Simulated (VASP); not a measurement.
# LiHf16Si16O64 (a cell with a defect) (Li interstitial hop between voids) in VASP: single point with PBE

Aim: the single point of LiHf16Si16O64 (a cell with a defect) (Li interstitial hop between voids) with PBE.

Everything below comes from runs of VASP 6.6.1. Logs are shortened: lines on timing, memory, paths and dates and some standing lists are left out, and cuts for length are marked.

## 1. The cell of the first run

The cell holds a defect, 97 atoms: a = 11.159 Å, b = 11.159 Å, c = 11.159 Å, α = 106.89°, β = 106.89°, γ = 114.77°.

## 2. Single point, PBE

Input file INCAR:

```
ALGO = Normal ; EDIFF = 1E-6
ENCUT = 520 ; GGA = PE
ISIF = 2 ; ISMEAR = -1
LASPH = T ; LCHARG = F
LREAL = Auto ; LWAVE = F
NBANDS = 360 ; NELECT = 610.0
NELM = 60 ; PREC = Accurate
SIGMA = 0.01
```

Input file KPOINTS:

```
k-points
0
Gamma
  1 1 1
```

Input file POSCAR:

```
LiHf16Si16O64
1.0
   -6.6465279200      6.6465279200      6.0147349600
    6.6465279200     -6.6465279200      6.0147349600
    6.6465279200      6.6465279200     -6.0147349600
Hf Si O Li
16 16 64 1
Direct
   -0.0015809225     -0.0033823893     -0.0026218953
    0.3741429311      0.1240164711      0.2498345783
   -0.0000389488     -0.0003731835      0.5002150807
    0.3755138573      0.1259799623      0.7508988242
   -0.0014281108      0.4996028846     -0.0018387796
    0.3753833494      0.6254287145      0.2487036119
   -0.0032578273      0.5008788498      0.5010801941
    0.3808881944      0.6312006914      0.7647119009
    0.5009329764      0.0019626057      0.0012565207
    0.8735033471      0.1220221135      0.2492797773
    0.5006723783      0.0006628185      0.5001846889
    0.8744128951      0.1241420680      0.7495122356
    0.5003403458      0.4983610417      0.0015611911
    0.8754990169      0.6250429111      0.2498991233
    0.5068762251      0.4983787809      0.4999471213
    0.8760072372      0.6251124813      0.7509639710
    0.1191680402      0.3673564206      0.2369088070
    0.2492626741      0.2491223753     -0.0001147216
    0.1244567870      0.3749451653      0.7495376624
    0.2496701597      0.2493692507      0.4997922284
    0.1250869246      0.8748784789      0.2503884013
    0.2496564548      0.7517659833      0.0025395214
    0.1254956895      0.8751087296      0.7499697677
    0.2491090769      0.7534919728      0.5011585056
    0.6252819547      0.3736915725      0.2488402245
    0.7503443521      0.2498116619      0.0001062961
    0.6250242724      0.3746354950      0.7504649134
    0.7501655355      0.2490702208      0.4990602672
    0.6247192944      0.8746301531      0.2502717991
    0.7516762965      0.7491661137      0.0015189886
    0.6230177091      0.8725012771      0.7479399109
    0.7497578617      0.7497182170      0.4992399851
    0.0673768403      0.1582873890      0.4056739899
    0.0469955556      0.3832788041      0.3464026673
    0.0273351820      0.1867782044      0.1510086939
    0.2507079997      0.1592503985      0.0926164017
    0.3435134984      0.2500920146      0.4108445090
    0.3034518469      0.4597602251      0.3377446130
    0.1223708048      0.4623747929      0.1512998985
    0.3407309821      0.4320867256      0.0926977976
    0.0666954591      0.1584221482      0.9071361879
    0.0335829718      0.3763997067      0.8411044183
    0.0345396605      0.1925770618      0.6571759049
    0.2523858214      0.1618753312      0.5940196968
    0.3406876939      0.2482108387      0.9085862683
    0.3077852603      0.4664544200      0.8439687710
    0.1253275611      0.4677889225      0.6590553824
    0.3347603811      0.4333821740      0.5882997178
    0.0667418621      0.6604820897      0.4104472339
    0.0351493449      0.8766658581      0.3429956253
    0.0346726999      0.6921877292      0.1583432753
    0.2518093703      0.6607481474      0.0933603240
    0.3379402476      0.7443225772      0.4083465130
    0.3077960050      0.9649290304      0.3420396374
    0.1231917292      0.9656675402      0.1585283343
    0.3402110693      0.9338480852      0.0928957205
    0.0675022979      0.6600093253      0.9082530868
    0.0344101555      0.8754715439      0.8415553304
    0.0344131710      0.6919858996      0.6582545884
    0.2536660283      0.6631034869      0.5951583364
    0.3413673806      0.7505725374      0.9113908153
    0.3078612206      0.9645799695      0.8416981870
    0.1236403590      0.9655025414      0.6580140116
    0.3405371757      0.9348331822      0.5918921950
    0.5676988850      0.1586988728      0.4068215815
    0.5356778459      0.3757345623      0.3417249619
    0.5338901887      0.1915904907      0.1572057641
    0.7534011440      0.1619510595      0.0949228691
    0.8428749622      0.2501879160      0.4081946292
    0.8075837054      0.4639225446      0.3411108066
    0.6236812075      0.4647923090      0.1579089884
    0.8411582588      0.4325283647      0.0918648063
    0.5676156290      0.1588063931      0.9082375148
    0.5348257792      0.3766367198      0.8426932178
    0.5348232206      0.1926988773      0.6577208510
    0.7514194517      0.1585063477      0.5910306174
    0.8398859840      0.2469969527      0.9073189149
    0.8074936451      0.4653030266      0.8413307771
    0.6234034833      0.4663303449      0.6591650637
    0.8396357750      0.4320170104      0.5913425095
    0.5665714958      0.6571138823      0.4073506547
    0.5337013111      0.8750222274      0.3421568415
    0.5341454546      0.6919485983      0.1576168810
    0.7518977636      0.6584370865      0.0928954196
    0.8402810096      0.7476473056      0.4075188629
    0.8073938390      0.9654144646      0.3420842472
    0.6233856322      0.9656389902      0.1585369854
    0.8396084940      0.9308731374      0.0921935494
    0.5687594336      0.6581422673      0.9090065629
    0.5368671579      0.8760565102      0.8448592359
    0.5272254673      0.6887076747      0.6529028468
    0.7519178354      0.6589531315      0.5917643840
    0.8407031476      0.7470721560      0.9081825989
    0.8055020918      0.9606357213      0.8385724196
    0.6217885604      0.9648111170      0.6576797770
    0.8397546005      0.9320355639      0.5910999017
    0.2603506529      0.5126146952      0.4847621252
```

Potentials or basis: VASP PAW PBE potentials, release 64 (Hf_pv, Si, O, Li_sv).

On the command line:

```sh
$ cat potpaw_PBE.64/Hf_pv/POTCAR potpaw_PBE.64/Si/POTCAR potpaw_PBE.64/O/POTCAR potpaw_PBE.64/Li_sv/POTCAR > POTCAR
$ mpirun -np 1 vasp_gam > vasp.out
```

OUTCAR:

```text
EDIFF = 1E-6
   ENCUT = 520
   GGA = PE
   ISIF = 2
   ISMEAR = -1
   LASPH = T
   LREAL = Auto
   NELECT = 610.0
   NELM = 60
   PREC = Accurate

 ion  position               nearest neighbor table
   1  0.998  0.997  0.997-  58 2.12  35 2.13  94 2.14  55 2.14  93 2.26  41 2.28  36 2.28  88 2.29
                            30 3.00  18 3.01  16 3.61  12 3.65   2 3.65  10 3.66
   2  0.374  0.124  0.250-  56 2.12  36 2.14  65 2.14  37 2.15  55 2.27  54 2.27  66 2.28  67 2.28
                            21 3.00  25 3.02  15 3.62   9 3.64  11 3.64   1 3.65
   3  1.000  1.000  0.500-  50 2.14  63 2.14  43 2.14  86 2.14  96 2.27  85 2.28  44 2.28  33 2.29
                            32 3.00  20 3.01  10 3.64  12 3.64  14 3.65   4 3.65
   4  0.376  0.126  0.751-  64 2.13  45 2.13  44 2.14  73 2.14  74 2.27  63 2.28  62 2.28  75 2.28
                            27 3.00  23 3.01  13 3.63   9 3.64   3 3.65  11 3.66
   5  0.999  0.500  0.998-  78 2.12  39 2.13  42 2.14  51 2.14  57 2.27  72 2.27  77 2.29  52 2.29
                            22 3.00  26 3.01  16 3.62  14 3.65  12 3.65   6 3.66
   6  0.375  0.625  0.249-  52 2.13  40 2.14  81 2.15  53 2.15  82 2.26  83 2.26  39 2.29  38 2.31
                            29 2.99  17 3.02  13 3.63  11 3.65   5 3.66  15 3.70
   7  0.997  0.501  0.501-  59 2.11  70 2.11  47 2.16  34 2.21  80 2.24  69 2.26  49 2.27  60 2.32
                            97 2.95  28 2.99  24 3.04  16 3.61  14 3.64  10 3.69   8 3.76
   8  0.381  0.631  0.765-  61 2.07  89 2.08  46 2.22  48 2.22  60 2.23  90 2.23  47 2.30  91 2.33
                            97 2.64  19 3.00  31 3.01   9 3.58  13 3.58   7 3.76  15 3.81
   9  0.501  0.002  0.001-  67 2.12  62 2.14  87 2.14  90 2.15  73 2.26  61 2.28  68 2.28  56 2.28
                            26 3.00  22 3.02   8 3.58  10 3.64   2 3.64   4 3.64
  10  0.874  0.122  0.249-  88 2.13  33 2.13  68 2.14  69 2.14  86 2.26  87 2.26  35 2.28  34 2.37
                            29 2.99  17 3.03   9 3.64   3 3.64   1 3.66   7 3.69
  11  0.501  0.001  0.500-  95 2.13  75 2.14  54 2.14  82 2.14  76 2.27  65 2.27  64 2.28  53 2.32
                            28 3.00  24 3.01  12 3.64   2 3.64   6 3.65   4 3.66
  12  0.874  0.124  0.750-  77 2.14  41 2.14  96 2.14  76 2.14  42 2.28  95 2.29  43 2.29  94 2.29
                            19 3.01  31 3.02  11 3.64   3 3.64   1 3.65   5 3.65
  13  0.500  0.498  0.002-  71 2.12  74 2.14  83 2.14  46 2.15  45 2.26  40 2.27  84 2.28  89 2.28
                            18 3.00  30 3.02   8 3.58   4 3.63   6 3.63  14 3.64
  14  0.875  0.625  0.250-  84 2.13  85 2.14  49 2.14  72 2.14  51 2.27  50 2.27  71 2.28  70 2.28
                            21 3.00  25 3.01  13 3.64   7 3.64   3 3.65   5 3.65
  15  0.507  0.498  0.500-  66 2.09  79 2.10  91 2.18  92 2.22  38 2.23  37 2.26  81 2.26  48 2.35
                            97 2.78  32 2.98  20 3.04  16 3.60   2 3.62   6 3.70   8 3.81
  16  0.876  0.625  0.751-  57 2.13  93 2.13  80 2.14  92 2.15  78 2.27  58 2.27  59 2.27  79 2.28
                            23 3.01  27 3.01  15 3.60   7 3.61   1 3.61   5 3.62
  17  0.119  0.367  0.237-  35 1.61  39 1.62  34 1.65  38 1.66  97 2.34   6 3.02  10 3.03
  18  0.249  0.249  1.000-  36 1.64  41 1.64  45 1.64  40 1.64  13 3.00   1 3.01
  19  0.124  0.375  0.750-  42 1.64  43 1.64  47 1.64  46 1.65   8 3.00  12 3.01
  20  0.250  0.249  0.500-  44 1.63  33 1.64  37 1.64  48 1.65   3 3.01  15 3.04
  21  0.125  0.875  0.250-  50 1.64  55 1.64  51 1.64  54 1.64   2 3.00  14 3.00
  22  0.250  0.752  0.003-  56 1.63  52 1.63  57 1.64  61 1.64   5 3.00   9 3.02
  23  0.125  0.875  0.750-  63 1.64  62 1.64  58 1.64  59 1.64   4 3.01  16 3.01
  24  0.249  0.753  0.501-  64 1.62  49 1.63  53 1.64  60 1.66  97 2.70  11 3.01   7 3.04
  25  0.625  0.374  0.249-  67 1.63  71 1.63  70 1.64  66 1.64  14 3.01   2 3.02
  26  0.750  0.250  0.000-  77 1.64  72 1.64  73 1.64  68 1.64   9 3.00   5 3.01
  27  0.625  0.375  0.750-  75 1.63  78 1.64  74 1.64  79 1.64   4 3.00  16 3.01
  28  0.750  0.249  0.499-  65 1.64  76 1.64  80 1.64  69 1.64   7 2.99  11 3.00
  29  0.625  0.875  0.250-  86 1.64  87 1.64  83 1.64  82 1.64   6 2.99  10 2.99
  30  0.752  0.749  0.002-  88 1.63  84 1.63  93 1.64  89 1.64   1 3.00  13 3.02
  31  0.623  0.873  0.748-  95 1.64  94 1.64  90 1.65  91 1.65   8 3.01  12 3.02
  32  0.750  0.750  0.499-  85 1.64  96 1.64  81 1.64  92 1.65  15 2.98   3 3.00
  33  0.067  0.158  0.406-  20 1.64  10 2.13   3 2.29
  34  0.047  0.383  0.346-  17 1.65  97 1.96   7 2.21  10 2.37
  35  0.027  0.187  0.151-  17 1.61   1 2.13  10 2.28
  36  0.251  0.159  0.093-  18 1.64   2 2.14   1 2.28
[... 367 lines left out ...]
   EDIFFG = 0.1E-04   stopping-criterion for IOM
   NSW    =      0    number of steps for IOM
   IBRION =     -1    ionic relax: 0-MD 1-quasi-New 2-CG
   NFREE  =      0    steps in history (QN), initial steepest desc. (CG)
   ISIF   =      2    stress and relaxation
   ISYM   =      2    0-nonsym 1-usesym 2-fastsym
   POTIM  = 0.5000    time-step for ionic-motion
   TEBEG  =    0.0;   TEEND  =   0.0 temperature during run
   PSTRESS=    0.0 pullay stress
   NELECT =     610.0000    total number of electrons
   NUPDOWN=      -1.0000    fix difference up-down
   EMIN   =  10.00;   EMAX   =-10.00  energy-range for DOS
   EFERMI =   0.00;   METHOD = LEGACY
   ISMEAR =    -1;   SIGMA  =   0.01  broadening in eV -4-tet -1-fermi 0-gaus
   EFERMI_NEDOS =   21; number of points for ismear=-14 and -15
   IALGO  =     38    algorithm
   IMIX   =      4    mixing-type and parameters
     AMIX     =   0.40;   BMIX     =  1.00
     AMIX_MAG =   1.60;   BMIX_MAG =  1.00
  volume/ion in A,a.u.               =      10.96        73.94
  Fermi-wavevector in a.u.,A,eV,Ry     =   1.360492  2.570957 25.183555  1.850939
  Thomas-Fermi vector in A             =   2.487150
   LORBIT       =      0    0 simple, 1 ext, 2 COOP (PROOUT), +10 PAW based schemes
   GGA     = PE    functional components
   LHFCALC =     F    Hartree Fock is set to
   AEXX    =    0.0000 exact exchange contribution
   IVDW    =     0    specifies the selected vdW correction
   LEPSILON=     F    determine dielectric tensor
   LRPA    =     F    only Hartree local field effects (RPA)
 non-spin polarized calculation
  energy-cutoff  :      520.00
  volume of cell :     1062.84
 maximum number of plane-waves:     14334
 NGX is ok and might be reduce to    84
   NGX = 41   NGY = 41   NGZ = 41

 number of electron     610.0000073 magnetization

 Free energy of the ion-electron system (eV)
  ---------------------------------------------------
  ext. energy  EPLUGINS =         0.00000000
  ---------------------------------------------------
  free energy    TOTEN  =      -877.37659936 eV

  energy without entropy =     -877.37659936  energy(sigma->0) =     -877.37659936

 E-fermi :   3.4549     XC(G=0): -10.9509

 val. band max:        3.1064530326   @ k =   0.0000   0.0000   0.0000
 cond. band min:       8.2795295126   @ k =   0.0000   0.0000   0.0000
 fundamental gap:      5.1730764800
 Fermi energy:         3.4549019948

 k-point     1 :       0.0000    0.0000    0.0000
  band No.  band energies     occupation
      1     -39.8114      2.00000
      2     -26.4821      2.00000
      3     -26.4497      2.00000
      4     -26.4266      2.00000
      5     -26.4160      2.00000
      6     -26.4010      2.00000
[... 309 lines left out ...]
    316       8.7481      0.00000
    317       8.7924      0.00000
 [bands above 317 left out]

------------------------ aborting loop because EDIFF is reached ----------------------------------------

  FORCE on cell =-STRESS in cart. coord.  units (eV):
  Direction    XX          YY          ZZ          XY          YZ          ZX
  --------------------------------------------------------------------------------------
  -------------------------------------------------------------------------------------
  Total      -13.8892182    -15.4540981    -15.1873187      0.6372056     -0.3839607      0.1989170
  in kB      -20.9373749    -23.2963613    -22.8942033      0.9605590     -0.5788035      0.2998585
  external PRESSURE =     -22.3759799 kB  Pullay stress =       0.0000000 kB

 VOLUME and BASIS-vectors are now :
 -----------------------------------------------------------------------------
  energy-cutoff  :      520.00
  volume of cell :     1062.84
      direct lattice vectors                 reciprocal lattice vectors
    -6.646527920  6.646527920  6.014734960     0.000000000  0.075227247  0.083129182
     6.646527920 -6.646527920  6.014734960     0.075227247  0.000000000  0.083129182
     6.646527920  6.646527920 -6.014734960     0.075227247  0.075227247  0.000000000

 POSITION                                       TOTAL-FORCE (eV/Angst)
 -----------------------------------------------------------------------------------
      6.61713      6.64107      6.00065        -0.002358     -0.003806      0.001740
     -0.00194      3.32300      1.49361        -0.010054      0.002604      0.002855
      3.32247      3.32692      9.01833         0.000875      0.004219     -0.005803
      3.33234      6.64940     -1.50011        -0.000401     -0.000463     -0.000797
      3.31789      9.95072      3.00745        -0.004329     -0.000767      0.002995
      3.31495     -0.00892      4.52373        -0.009298     -0.011644      0.018281
[... 89 lines left out ...]
      4.54211      3.31541      7.10154         0.125803      0.000866      0.133358
      4.89867      1.54530      1.73347        -0.013932      0.001890     -0.101192
 -----------------------------------------------------------------------------------
    total drift:                               -0.001225     -0.017283      0.007269

  FREE ENERGIE OF THE ION-ELECTRON SYSTEM (eV)
  ---------------------------------------------------
  free  energy   TOTEN  =      -877.3765993578 eV

  energy  without entropy=     -877.3765993578  energy(sigma->0) =     -877.37659936
```

Run time: 26 min. Hardware: 1 thread of AMD EPYC 7R13 (Zen 3), shared host; peak memory 1.2 GiB.

Results:

| Quantity | Value |
| --- | --- |
| Free energy | -877.3766 eV |
| Largest force | 0.197 eV/Å |

Forces on the atoms (eV/Å):
```
Hf  -0.002 -0.004  0.002
Hf  -0.010  0.003  0.003
Hf   0.001  0.004 -0.006
Hf   0.000  0.000 -0.001
Hf  -0.004 -0.001  0.003
Hf  -0.009 -0.012  0.018
Hf   0.039 -0.022 -0.024
Hf   0.044  0.044  0.002
Hf   0.010 -0.001  0.000
Hf  -0.024  0.000 -0.028
Hf   0.010  0.002  0.010
Hf  -0.001 -0.001  0.005
Hf  -0.002  0.006 -0.001
Hf   0.002 -0.006  0.001
Hf  -0.027  0.030  0.024
Hf   0.006  0.006  0.002
Si  -0.018 -0.014  0.005
Si   0.001  0.000  0.000
Si  -0.001  0.004  0.003
Si   0.000  0.009 -0.002
Si   0.000  0.001  0.003
Si  -0.001  0.001  0.003
Si  -0.002  0.000 -0.005
Si   0.003  0.004  0.003
Si   0.007  0.001 -0.001
Si  -0.002  0.004  0.001
Si   0.002 -0.004  0.006
Si  -0.001  0.000  0.005
Si   0.000  0.001  0.000
Si  -0.005 -0.001 -0.005
Si   0.007  0.005  0.006
Si  -0.001 -0.001  0.000
O    0.002 -0.128 -0.126
O    0.105 -0.014 -0.119
O   -0.135  0.004 -0.134
O   -0.003  0.126 -0.131
O   -0.119 -0.005  0.136
O   -0.001  0.093  0.122
O    0.004 -0.139  0.136
O    0.127  0.004  0.129
O    0.000 -0.127 -0.129
O    0.129 -0.005 -0.126
O   -0.129  0.003 -0.124
O   -0.008  0.130 -0.134
O   -0.123  0.002  0.135
O    0.005  0.111  0.142
O   -0.003 -0.125  0.129
O    0.093  0.043  0.088
O   -0.007 -0.118 -0.132
O    0.126 -0.001 -0.129
O   -0.124 -0.001 -0.129
O   -0.004  0.132 -0.126
O   -0.126 -0.013  0.133
O    0.005  0.124  0.133
O   -0.002 -0.123  0.131
O    0.128 -0.001  0.133
O    0.000 -0.131 -0.133
O    0.128  0.000 -0.135
O   -0.132 -0.001 -0.128
O    0.020  0.089 -0.105
O   -0.142  0.007  0.135
O    0.004  0.128  0.130
O    0.000 -0.128  0.130
O    0.126  0.008  0.133
O    0.001 -0.125 -0.133
O    0.149  0.000 -0.130
O   -0.131  0.001 -0.128
O    0.001  0.120 -0.129
O   -0.113 -0.001  0.131
O    0.008  0.135  0.129
O    0.002 -0.136  0.131
O    0.125  0.001  0.136
O    0.002 -0.121 -0.135
O    0.125 -0.001 -0.133
O   -0.132  0.001 -0.133
O   -0.001  0.126 -0.133
O   -0.124 -0.002  0.132
O    0.000  0.128  0.135
O   -0.005 -0.137  0.131
O    0.114 -0.001  0.138
O    0.005 -0.123 -0.134
O    0.119  0.000 -0.132
O   -0.121  0.002 -0.133
O    0.000  0.128 -0.131
O   -0.126  0.000  0.135
O   -0.001  0.124  0.138
O    0.000 -0.121  0.137
O    0.136  0.004  0.133
O    0.010 -0.138 -0.129
O    0.114 -0.001 -0.135
O   -0.115  0.022 -0.113
O    0.001  0.111 -0.143
O   -0.120 -0.001  0.135
O    0.007  0.130  0.134
O   -0.005 -0.126  0.129
O    0.126  0.001  0.133
Li  -0.014  0.002 -0.101
```

Levels at points of the mesh, in eV from the Fermi level:
```
           k point  band 302  band 303  band 304  band 305  band 306  band 307  band 308  band 309
(0.00, 0.00, 0.00)     -0.56     -0.55     -0.55     -0.35      4.82      4.90      4.92      4.94
```

Caveat: the k points lie up to 0.70 Å⁻¹ apart; the cell carries a net charge on a neutralising background, which shifts energy and pressure; the cell is charged against a uniform background, so pressure and absolute levels hang on convention; the cutoff is under 1.25 times the usual one of these potentials, so pressure, stress and relaxed cells hold a basis-set (Pulay) error; spin-orbit coupling is left out, which moves the levels of the heavy elements.
